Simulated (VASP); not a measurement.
# NiO2: X-ray absorption with a core hole

Aim: an X-ray absorption edge of NiO2 by the supercell core-hole method. The cell has space group P-3m1, a computed entry that need not be the common form of this compound. The start is a computed cell from the Materials Project.

Program: VASP 6.6.1. Level of theory: LDA, DFT+U (Ni d 5 eV), spin-polarised from an antiferromagnetic start; plane waves and PAW (O, Ni, O), in the first sound run; inputs show where later runs differ. Results are calculated unless marked as measured.

## 1. The starting structure

Symmetry: P-3m1, No. 164, trigonal system. The conventional cell has a = 2.799 Å, b = 2.799 Å, c = 4.618 Å, α = 90.00°, β = 90.00°, γ = 120.00°. O has 3 Ni at 1.88 Å nearest. Ni has 6 O at 1.88 Å nearest. Farther neighbours and most contacts between anions are not listed.

## 2. Supercell without a hole

The cell without a hole gives, with ICORELEVEL = 1, the Kohn-Sham core levels of the initial state. It is a supercell, which puts a hole 5.4 Å from its nearest image.

INCAR

```
SYSTEM = NiO2
PREC = Accurate
ENCUT = 400
EDIFF = 1E-05
NELM = 100
ISMEAR = 0
SIGMA = 0.05
LREAL = .FALSE.
ALGO = Normal
GGA = CA
NBANDS = 62
ISPIN = 2
MAGMOM = 0 2 2 -2 -2 0 0 0 0 0 0 0
LDAU = .TRUE.
LDAUTYPE = 2
LDAUL = -1 2 -1
LDAUU = 0 5 0
LDAUJ = 0 0 0
LDAUPRINT = 1
LASPH = .TRUE.
LMAXMIX = 4
LWAVE = .FALSE.
LCHARG = .FALSE.
KPAR = 4
NCORE = 2
ICORELEVEL = 1
```

POSCAR

```
NiO2
1.0
   -1.3993909325      2.4238161948      4.6182730000
    1.3993909325     -2.4238161948      4.6182730000
    5.5975637300      0.0000000000      0.0000000000
O Ni O
1 4 7
Direct
    0.9803138333      0.3136471667      0.6666666666
    0.7500000000      0.7500000000      0.5000000000
    0.2500000000      0.2500000000      0.0000000000
    0.2500000000      0.2500000000      0.5000000000
    0.7500000000      0.7500000000      0.0000000000
    0.4803138334      0.8136471666      0.1666666667
    0.4803138334      0.8136471667      0.6666666666
    0.9803138334      0.3136471667      0.1666666666
    0.5196861666      0.1863528334      0.3333333333
    0.0196861666      0.6863528334      0.8333333334
    0.0196861666      0.6863528334      0.3333333333
    0.5196861666      0.1863528333      0.8333333333
```

KPOINTS

```
Automatic mesh
0
Gamma
4 4 3
0 0 0
```

PAW data sets: O, Ni and O (PBE family, release 64).

On the command line:

```console
mpirun -np 8 vasp_std
```

What it wrote:

```text
[banner, memory and clock lines left out]
running    8 mpi-ranks, on    1 nodes
 distrk:  each k-point on    2 cores,    4 groups
 distr:  one band on    2 cores,    1 groups

 POSCAR found type information on POSCAR O NiO
 POSCAR found :  3 types and      12 ions
|                                                                             |
|               ----> ADVICE to this user running VASP <----                  |
|                                                                             |
|     You enforced a specific xc type in the INCAR file but a different       |
|     [... a line on the potential file left out ...]
|     I HOPE YOU KNOW WHAT YOU ARE DOING!                                     |
|                                                                             |

 LDA part: xc-table for (Slater(with rela. corr.)+CA(PZ))
 , standard interpolation
|                                                                             |
|           W    W    AA    RRRRR   N    N  II  N    N   GGGG   !!!           |
|           W    W   A  A   R    R  NN   N  II  NN   N  G    G  !!!           |
|           W    W  A    A  R    R  N N  N  II  N N  N  G       !!!           |
|           W WW W  AAAAAA  RRRRR   N  N N  II  N  N N  G  GGG   !            |
|           WW  WW  A    A  R   R   N   NN  II  N   NN  G    G                |
|           W    W  A    A  R    R  N    N  II  N    N   GGGG   !!!           |
|                                                                             |
|     Your reciprocal lattice and k-lattice belong to different lattice       |
|     classes:                                                                |
|                                                                             |
|        The reciprocal lattice is body-centered orthorhombic,                |
|        whereas your k-lattice is base-centered monoclinic.                  |
|                                                                             |
|     Results are often still useful ...                                      |
|                                                                             |

 POSCAR, INCAR and KPOINTS ok, starting setup
 FFT: planning ... GRIDC
 FFT: planning ... GRID_SOFT
 FFT: planning ... GRID
 WAVECAR not read
 entering main loop
       N       E                     dE             d eps       ncg     rms          rms(c)
DAV:   1     0.932917497359E+03    0.93292E+03   -0.34994E+04  6480   0.144E+03
DAV:   2     0.623684466540E+02   -0.87055E+03   -0.78535E+03  6904   0.408E+02
DAV:   3    -0.835501015332E+02   -0.14592E+03   -0.13944E+03  6856   0.183E+02
DAV:   4    -0.898837539455E+02   -0.63337E+01   -0.62745E+01  7600   0.415E+01
DAV:   5    -0.899887673091E+02   -0.10501E+00   -0.10488E+00  7598   0.557E+00    0.751E+01
DAV:   6    -0.102459958379E+03   -0.12471E+02   -0.21710E+02  9988   0.254E+02    0.113E+02
DAV:   7    -0.666361835984E+02    0.35824E+02   -0.79702E+01  8324   0.148E+02    0.377E+01
DAV:   8    -0.668706871207E+02   -0.23450E+00   -0.17344E+01  9322   0.470E+01    0.130E+01
DAV:   9    -0.687000297042E+02   -0.18293E+01   -0.48803E+00  9056   0.211E+01    0.740E+00
DAV:  10    -0.694272569997E+02   -0.72723E+00   -0.79260E-01  9008   0.901E+00    0.473E+00
DAV:  11    -0.697627413934E+02   -0.33548E+00   -0.59911E-01  8878   0.129E+01    0.194E+00
DAV:  12    -0.698333483276E+02   -0.70607E-01   -0.62526E-01  7760   0.616E+00    0.139E+00
DAV:  13    -0.698365797842E+02   -0.32315E-02   -0.79625E-02  7874   0.390E+00    0.818E-01
DAV:  14    -0.698378419175E+02   -0.12621E-02   -0.13614E-02  7978   0.248E+00    0.477E-01
DAV:  15    -0.698370328019E+02    0.80912E-03   -0.53488E-03  7922   0.140E+00    0.339E-01
DAV:  16    -0.698373857148E+02   -0.35291E-03   -0.16462E-03  7488   0.419E-01    0.126E-01
DAV:  17    -0.698374810882E+02   -0.95373E-04   -0.23575E-04  7992   0.259E-01    0.610E-02
DAV:  18    -0.698374900453E+02   -0.89571E-05   -0.11577E-04  6682   0.124E-01    0.415E-02
DAV:  19    -0.698374874761E+02    0.25692E-05   -0.23806E-05  5320   0.788E-02
   1 F= -.69837487E+02 E0= -.69837487E+02  d E =-.390267E-20  mag=     0.0000
```

The job ended after 30 s (8 MPI ranks of AMD EPYC 9R45, shared host; peak memory 1.6 GiB).

The logs omit lines about the potential files and the build; timing stands in the text.

Parts of OUTCAR (step 2):

```text
ion  position               nearest neighbor table
   1  0.980  0.314  0.667-   4 1.88   2 1.88   3 1.88
   2  0.750  0.750  0.500-   7 1.88   6 1.88  11 1.88   1 1.88  10 1.88   9 1.88   5 2.80   5 2.80
                             3 2.80   4 2.80   4 2.80   3 2.80
   3  0.250  0.250  0.000-   8 1.88  12 1.88   9 1.88   1 1.88  10 1.88   6 1.88   4 2.80   4 2.80
                             2 2.80   5 2.80   5 2.80   2 2.80
   4  0.250  0.250  0.500-  12 1.88   7 1.88   1 1.88   9 1.88   8 1.88  11 1.88   3 2.80   3 2.80
                             2 2.80   5 2.80   2 2.80   5 2.80
   5  0.750  0.750  0.000-  10 1.88   8 1.88  12 1.88  11 1.88   6 1.88   7 1.88   2 2.80   2 2.80
                             3 2.80   4 2.80   3 2.80   4 2.80
   6  0.480  0.814  0.167-   2 1.88   5 1.88   3 1.88
   7  0.480  0.814  0.667-   2 1.88   4 1.88   5 1.88
   8  0.980  0.314  0.167-   3 1.88   5 1.88   4 1.88
   9  0.520  0.186  0.333-   3 1.88   4 1.88   2 1.88
  10  0.020  0.686  0.833-   5 1.88   2 1.88   3 1.88
  11  0.020  0.686  0.333-   5 1.88   2 1.88   4 1.88
  12  0.520  0.186  0.833-   4 1.88   3 1.88   5 1.88

  LATTYP: Found a face centered orthorhombic cell.
 ALAT       =     5.5975637301
 B/A-ratio  =     1.6501010878
 C/A-ratio  =     1.7320508075

 Subroutine GETGRP returns: Found  2 space group operations
 (whereof  2 operations were pure point group operations)

The static configuration has the point symmetry C_1h.

 Found     26 irreducible k-points:

   k-points           NKPTS =     26   k-points in BZ     NKDIM =     26   number of bands    NBANDS=     62

   dimension x,y,z NGX =    36 NGY =   36 NGZ =   40
   dimension x,y,z NGXF=    72 NGYF=   72 NGZF=   80

   ENCUT  =  400.0 eV  29.40 Ry    5.42 a.u.   8.81  8.81  9.13*2*pi/ulx,y,z

   NELECT =      88.0000    total number of electrons

 k-points in reciprocal lattice and weights: Automatic mesh
   0.00000000  0.00000000  0.00000000       0.021
   0.25000000  0.00000000  0.00000000       0.042
   0.50000000  0.00000000  0.00000000       0.021
   0.00000000  0.25000000  0.00000000       0.042
   0.25000000  0.25000000  0.00000000       0.042
   0.50000000  0.25000000  0.00000000       0.042
  -0.25000000  0.25000000  0.00000000       0.042
   0.00000000  0.50000000  0.00000000       0.021
   0.25000000  0.50000000  0.00000000       0.042
[...]
0.50000000 -0.25000000  0.33333333       0.042
  -0.25000000 -0.25000000  0.33333333       0.042

atom =   2  type =  2  l = 2

 onsite density matrix

spin component  1

  0.8481 -0.0000 -0.0000 -0.1816  0.0000
 -0.0000  0.7588  0.0001 -0.0001 -0.1818
 -0.0000  0.0001  0.9858 -0.0000  0.0001
 -0.1816 -0.0001 -0.0000  0.7591 -0.0000
  0.0000 -0.1818  0.0001 -0.0000  0.8479

spin component  2

  0.8478  0.0000  0.0000 -0.1817  0.0000
  0.0000  0.7587  0.0000 -0.0000 -0.1818
  0.0000  0.0000  0.9856  0.0000  0.0001
 -0.1817 -0.0000  0.0000  0.7588  0.0000
  0.0000 -0.1818  0.0001  0.0000  0.8476

 occupancies and eigenvectors

  o =  0.6160  v =  0.0000  0.0000  0.0000  0.0000  0.0000 -0.0703  0.7815 -0.0002 -0.0895  0.6134      0.0000  0.0000  0.0000  0.0000  0.0000  0.0000  0.0000  0.0000  0.0000  0.0000
  o =  0.6162  v =  0.1264  0.7700 -0.0003  0.1613  0.6042  0.0000  0.0000  0.0000  0.0000  0.0000      0.0000  0.0000  0.0000  0.0000  0.0000  0.0000  0.0000  0.0000  0.0000  0.0000
  o =  0.6163  v =  0.0000  0.0000  0.0000  0.0000  0.0000  0.6133  0.0896 -0.0001  0.7816  0.0703      0.0000  0.0000  0.0000  0.0000  0.0000  0.0000  0.0000  0.0000  0.0000  0.0000
  o =  0.6166  v = -0.6042  0.1612 -0.0001 -0.7701  0.1266  0.0000  0.0000  0.0000  0.0000  0.0000      0.0000  0.0000  0.0000  0.0000  0.0000  0.0000  0.0000  0.0000  0.0000  0.0000
  o =  0.9856  v =  0.0000  0.0000  0.0000  0.0000  0.0000  0.0002  0.0028  1.0000 -0.0001 -0.0032      0.0000  0.0000  0.0000  0.0000  0.0000  0.0000  0.0000  0.0000  0.0000  0.0000
  o =  0.9858  v =  0.0013 -0.0022 -1.0000 -0.0009  0.0023  0.0000  0.0000  0.0000  0.0000  0.0000      0.0000  0.0000  0.0000  0.0000  0.0000  0.0000  0.0000  0.0000  0.0000  0.0000
  o =  0.9903  v =  0.0000  0.0000  0.0000  0.0000  0.0000  0.2240 -0.5919  0.0040 -0.1758  0.7541      0.0000  0.0000  0.0000  0.0000  0.0000  0.0000  0.0000  0.0000  0.0000  0.0000
  o =  0.9904  v =  0.0000  0.0000  0.0000  0.0000  0.0000  0.7541  0.1759 -0.0014 -0.5918 -0.2239      0.0000  0.0000  0.0000  0.0000  0.0000  0.0000  0.0000  0.0000  0.0000  0.0000
  o =  0.9905  v = -0.4528 -0.5048  0.0017  0.3553  0.6433  0.0000  0.0000  0.0000  0.0000  0.0000      0.0000  0.0000  0.0000  0.0000  0.0000  0.0000  0.0000  0.0000  0.0000  0.0000
  o =  0.9905  v =  0.6434 -0.3552  0.0032 -0.5047  0.4529  0.0000  0.0000  0.0000  0.0000  0.0000      0.0000  0.0000  0.0000  0.0000  0.0000  0.0000  0.0000  0.0000  0.0000  0.0000

atom =   3  type =  2  l = 2

 onsite density matrix

spin component  1

  0.8481 -0.0000 -0.0000 -0.1816 -0.0000
 -0.0000  0.7589  0.0001 -0.0001 -0.1818
 -0.0000  0.0001  0.9858 -0.0000  0.0001
 -0.1816 -0.0001 -0.0000  0.7591 -0.0001
 -0.0000 -0.1818  0.0001 -0.0001  0.8479

spin component  2

  0.8478  0.0000  0.0000 -0.1817  0.0000
  0.0000  0.7587  0.0000 -0.0000 -0.1818
  0.0000  0.0000  0.9857  0.0000  0.0001
 -0.1817 -0.0000  0.0000  0.7589  0.0000
  0.0000 -0.1818  0.0001  0.0000  0.8477

 occupancies and eigenvectors

  o =  0.6160  v =  0.0000  0.0000  0.0000  0.0000  0.0000 -0.0270  0.7859 -0.0002 -0.0343  0.6168      0.0000  0.0000  0.0000  0.0000  0.0000  0.0000  0.0000  0.0000  0.0000  0.0000
  o =  0.6162  v =  0.1378  0.7668 -0.0002  0.1758  0.6017  0.0000  0.0000  0.0000  0.0000  0.0000      0.0000  0.0000  0.0000  0.0000  0.0000  0.0000  0.0000  0.0000  0.0000  0.0000
  o =  0.6163  v =  0.0000  0.0000  0.0000  0.0000  0.0000  0.6168  0.0344 -0.0001  0.7859  0.0269      0.0000  0.0000  0.0000  0.0000  0.0000  0.0000  0.0000  0.0000  0.0000  0.0000
  o =  0.6167  v = -0.6017  0.1757 -0.0001 -0.7669  0.1380  0.0000  0.0000  0.0000  0.0000  0.0000      0.0000  0.0000  0.0000  0.0000  0.0000  0.0000  0.0000  0.0000  0.0000  0.0000
  o =  0.9857  v =  0.0000  0.0000  0.0000  0.0000  0.0000  0.0003  0.0021  1.0000 -0.0001 -0.0024      0.0000  0.0000  0.0000  0.0000  0.0000  0.0000  0.0000  0.0000  0.0000  0.0000
  o =  0.9858  v =  0.0005 -0.0020 -1.0000 -0.0003  0.0021  0.0000  0.0000  0.0000  0.0000  0.0000      0.0000  0.0000  0.0000  0.0000  0.0000  0.0000  0.0000  0.0000  0.0000  0.0000
  o =  0.9903  v =  0.0000  0.0000  0.0000  0.0000  0.0000  0.2926 -0.5731  0.0028 -0.2296  0.7302      0.0000  0.0000  0.0000  0.0000  0.0000  0.0000  0.0000  0.0000  0.0000  0.0000
[...]
o =  0.9905  v =  0.0000  0.0000  0.0000  0.0000  0.0000  0.7302 -0.2298  0.0025 -0.5729  0.2930      0.0000  0.0000  0.0000  0.0000  0.0000  0.0000  0.0000  0.0000  0.0000  0.0000

atom =   5  type =  2  l = 2

 onsite density matrix

spin component  1

  0.8479  0.0000  0.0000 -0.1816  0.0000
  0.0000  0.7588  0.0001 -0.0000 -0.1818
  0.0000  0.0001  0.9857  0.0000  0.0001
 -0.1816 -0.0000  0.0000  0.7589  0.0000
  0.0000 -0.1818  0.0001  0.0000  0.8477

spin component  2

  0.8481 -0.0000  0.0000 -0.1816  0.0000
 -0.0000  0.7589  0.0001 -0.0001 -0.1818
  0.0000  0.0001  0.9859 -0.0000  0.0001
 -0.1816 -0.0001 -0.0000  0.7591 -0.0000
  0.0000 -0.1818  0.0001 -0.0000  0.8479

 occupancies and eigenvectors

  o =  0.6161  v = -0.0395  0.7850 -0.0002 -0.0503  0.6162  0.0000  0.0000  0.0000  0.0000  0.0000      0.0000  0.0000  0.0000  0.0000  0.0000  0.0000  0.0000  0.0000  0.0000  0.0000
  o =  0.6162  v =  0.0000  0.0000  0.0000  0.0000  0.0000 -0.1218 -0.7712  0.0003 -0.1555 -0.6052      0.0000  0.0000  0.0000  0.0000  0.0000  0.0000  0.0000  0.0000  0.0000  0.0000
  o =  0.6164  v = -0.6161 -0.0503  0.0001 -0.7851 -0.0395  0.0000  0.0000  0.0000  0.0000  0.0000      0.0000  0.0000  0.0000  0.0000  0.0000  0.0000  0.0000  0.0000  0.0000  0.0000
  o =  0.6167  v =  0.0000  0.0000  0.0000  0.0000  0.0000  0.6051 -0.1554  0.0001  0.7712 -0.1220      0.0000  0.0000  0.0000  0.0000  0.0000  0.0000  0.0000  0.0000  0.0000  0.0000
  o =  0.9857  v = -0.0000  0.0026  1.0000  0.0001 -0.0029  0.0000  0.0000  0.0000  0.0000  0.0000      0.0000  0.0000  0.0000  0.0000  0.0000  0.0000  0.0000  0.0000  0.0000  0.0000
  o =  0.9859  v =  0.0000  0.0000  0.0000  0.0000  0.0000  0.0014 -0.0023 -1.0000 -0.0011  0.0025      0.0000  0.0000  0.0000  0.0000  0.0000  0.0000  0.0000  0.0000  0.0000  0.0000
  o =  0.9904  v =  0.3166 -0.5652  0.0036 -0.2484  0.7201  0.0000  0.0000  0.0000  0.0000  0.0000      0.0000  0.0000  0.0000  0.0000  0.0000  0.0000  0.0000  0.0000  0.0000  0.0000
  o =  0.9904  v =  0.7202  0.2486 -0.0015 -0.5651 -0.3165  0.0000  0.0000  0.0000  0.0000  0.0000      0.0000  0.0000  0.0000  0.0000  0.0000  0.0000  0.0000  0.0000  0.0000  0.0000
  o =  0.9905  v =  0.0000  0.0000  0.0000  0.0000  0.0000 -0.3766 -0.5421  0.0021  0.2955  0.6907      0.0000  0.0000  0.0000  0.0000  0.0000  0.0000  0.0000  0.0000  0.0000  0.0000
  o =  0.9905  v =  0.0000  0.0000  0.0000  0.0000  0.0000  0.6908 -0.2954  0.0032 -0.5419  0.3766      0.0000  0.0000  0.0000  0.0000  0.0000  0.0000  0.0000  0.0000  0.0000  0.0000

 the core state eigenenergies are
   1-  1s   -504.0959
   2-  1s  -8203.1662  2s   -973.2508  2p   -836.1219  3s   -101.4056  3p    -61.7405

   3-  1s  -8203.1651  2s   -973.2496  2p   -836.1207  3s   -101.4045  3p    -61.7394

   4-  1s  -8203.1684  2s   -973.2527  2p   -836.1238  3s   -101.4061  3p    -61.7409

   5-  1s  -8203.1670  2s   -973.2513  2p   -836.1224  3s   -101.4050  3p    -61.7398

   6-  1s   -504.0956
   7-  1s   -504.0959
   8-  1s   -504.0956
   9-  1s   -504.0954
  10-  1s   -504.0958
  11-  1s   -504.0953
  12-  1s   -504.0956

 E-fermi :   2.0621

 spin component 1
 k-point     1 :       0.0000    0.0000    0.0000
  band No.  band energies     occupation
    ...
     40       0.7248      1.00000
     41       0.7248      1.00000
     42       1.2075      1.00000
     43       1.2081      1.00000
     44       1.5300      1.00000
     45       3.5971      0.00000
     46       3.6350      0.00000
     47       3.6354      0.00000
     48       4.1282      0.00000
     49       4.1288      0.00000
    ...

 k-point     2 :       0.2500    0.0000    0.0000
  band No.  band energies     occupation
    ...
     40       0.8018      1.00000
     41       0.8958      1.00000
     42       0.9226      1.00000
     43       1.1595      1.00000
     44       1.6518      1.00000
     45       3.5169      0.00000
     46       3.5460      0.00000
     47       3.6289      0.00000
     48       3.8092      0.00000
     49       3.8846      0.00000
    ...

 k-point     3 :       0.5000    0.0000    0.0000
  band No.  band energies     occupation
    ...
     40       0.8588      1.00000
     41       1.0158      1.00000
     42       1.0158      1.00000
     43       1.2890      1.00000
     44       1.2890      1.00000
     45       3.3690      0.00000
     46       3.3691      0.00000
     47       3.4564      0.00000
     48       3.4564      0.00000
     49       3.7127      0.00000
    ...

 k-point     4 :       0.0000    0.2500    0.0000
  band No.  band energies     occupation
    ...
     40       0.8672      1.00000
     41       0.9705      1.00000
     42       1.1636      1.00000
     43       1.1924      1.00000
     44       1.6504      1.00000
     45       3.2362      0.00000
     46       3.4766      0.00000
     47       3.6791      0.00000
     48       3.7960      0.00000
     49       3.9078      0.00000
    ...

 k-point     5 :       0.2500    0.2500    0.0000
  band No.  band energies     occupation
    ...
     40       0.4900      1.00000
     41       0.4901      1.00000
     42       1.1892      1.00000
     43       1.1898      1.00000
     44       1.3064      1.00000
     45       3.6243      0.00000
     46       3.6244      0.00000
     47       3.6247      0.00000
     48       4.1726      0.00000
     49       4.1732      0.00000
    ...

 k-point     6 :       0.5000    0.2500    0.0000
  band No.  band energies     occupation
    ...
     40       0.6381      1.00000
     41       0.6412      1.00000
     42       0.8672      1.00000
     43       1.1466      1.00000
     44       1.5104      1.00000
     45       3.4765      0.00000
     46       3.5755      0.00000
     47       3.6791      0.00000
     48       3.7928      0.00000
     49       3.9077      0.00000
    ...

  Total      -21.1417034    -21.1799821    -16.2791459     -0.0153196      0.0030086     -0.0026495
  in kB     -270.2976253   -270.7870206   -208.1296095     -0.1958623      0.0384652     -0.0338737
  external PRESSURE =    -249.7380852 kB  Pullay stress =       0.0000000 kB

  energy-cutoff  :      400.00
  volume of cell :      125.32
      direct lattice vectors                 reciprocal lattice vectors
    -1.399390933  2.423816195  4.618273000     0.000000000  0.206286269  0.108265579
     1.399390933 -2.423816195  4.618273000     0.000000000 -0.206286269  0.108265579
     5.597563730  0.000000000  0.000000000     0.178649150  0.103143135  0.000000000

 POSITION                                       TOTAL-FORCE (eV/Angst)
 -----------------------------------------------------------------------------------
      2.79878      1.61588      5.97587         0.000170      0.001886      1.118019
      2.79878      0.00000      6.92741        -0.000018      0.000089     -0.000093
      0.00000      0.00000      2.30914        -0.000291      0.000012     -0.000052
      2.79878      0.00000      2.30914         0.000153      0.000044     -0.000034
      0.00000      0.00000      6.92741         0.000017     -0.000163      0.000017
      1.39939     -0.80794      5.97587        -0.000844      0.001048      1.118523
      4.19817     -0.80794      5.97587         0.000045      0.001716      1.117989
     -0.00000      1.61588      5.97587        -0.000937      0.001324      1.118564
      1.39939      0.80794      3.26068        -0.000099     -0.001733     -1.118131
      5.59756     -1.61588      3.26068         0.000677     -0.001072     -1.118304
      2.79878     -1.61588      3.26068         0.000209     -0.001749     -1.118089
      4.19817      0.80794      3.26068         0.000917     -0.001401     -1.118408
 -----------------------------------------------------------------------------------
    total drift:                               -0.000035      0.000039     -0.000540

  FREE ENERGIE OF THE ION-ELECTRON SYSTEM (eV)
  ---------------------------------------------------
  free  energy   TOTEN  =       -69.8374874761 eV

  energy  without entropy=      -69.8374874761  energy(sigma->0) =      -69.83748748

[... 6 further parts left out ...]
```

The magnetic state follows from one typed start and may not be the lowest. These are scalar-relativistic Kohn-Sham levels of the ground state, with no core hole, so they are not binding energies. The PAW data sets were made with PBE, though LDA sets exist; this is a small mismatch.

This step gave:

* free energy (TOTEN): -69.8375 eV
* Fermi energy: 2.062 eV
* pressure: -24.97 GPa

The two shallowest core shells, for the first atom of each element alone. Core levels, by row:

| atom | shell | level below the valence-band top (eV) |
| --- | --- | --- |
| O1 | 1s | 505.8 |
| Ni2 | 3s | 103.1 |
| Ni2 | 3p | 63.48 |

(Continued in part 2 of 4.)

[Lines on the potential files, build, host, timing and source positions are cut from VASP's logs without a mark.]

[Logs are printed without paths, hosts, clocks, repeated set-up lines and the standing remarks that a program may print on its own settings, such as how far it seeks lower states.]

[Hosts, paths, dates, database ids (printed as entryN), source tags and the programs' standing remarks are cut or masked in the printed files.]
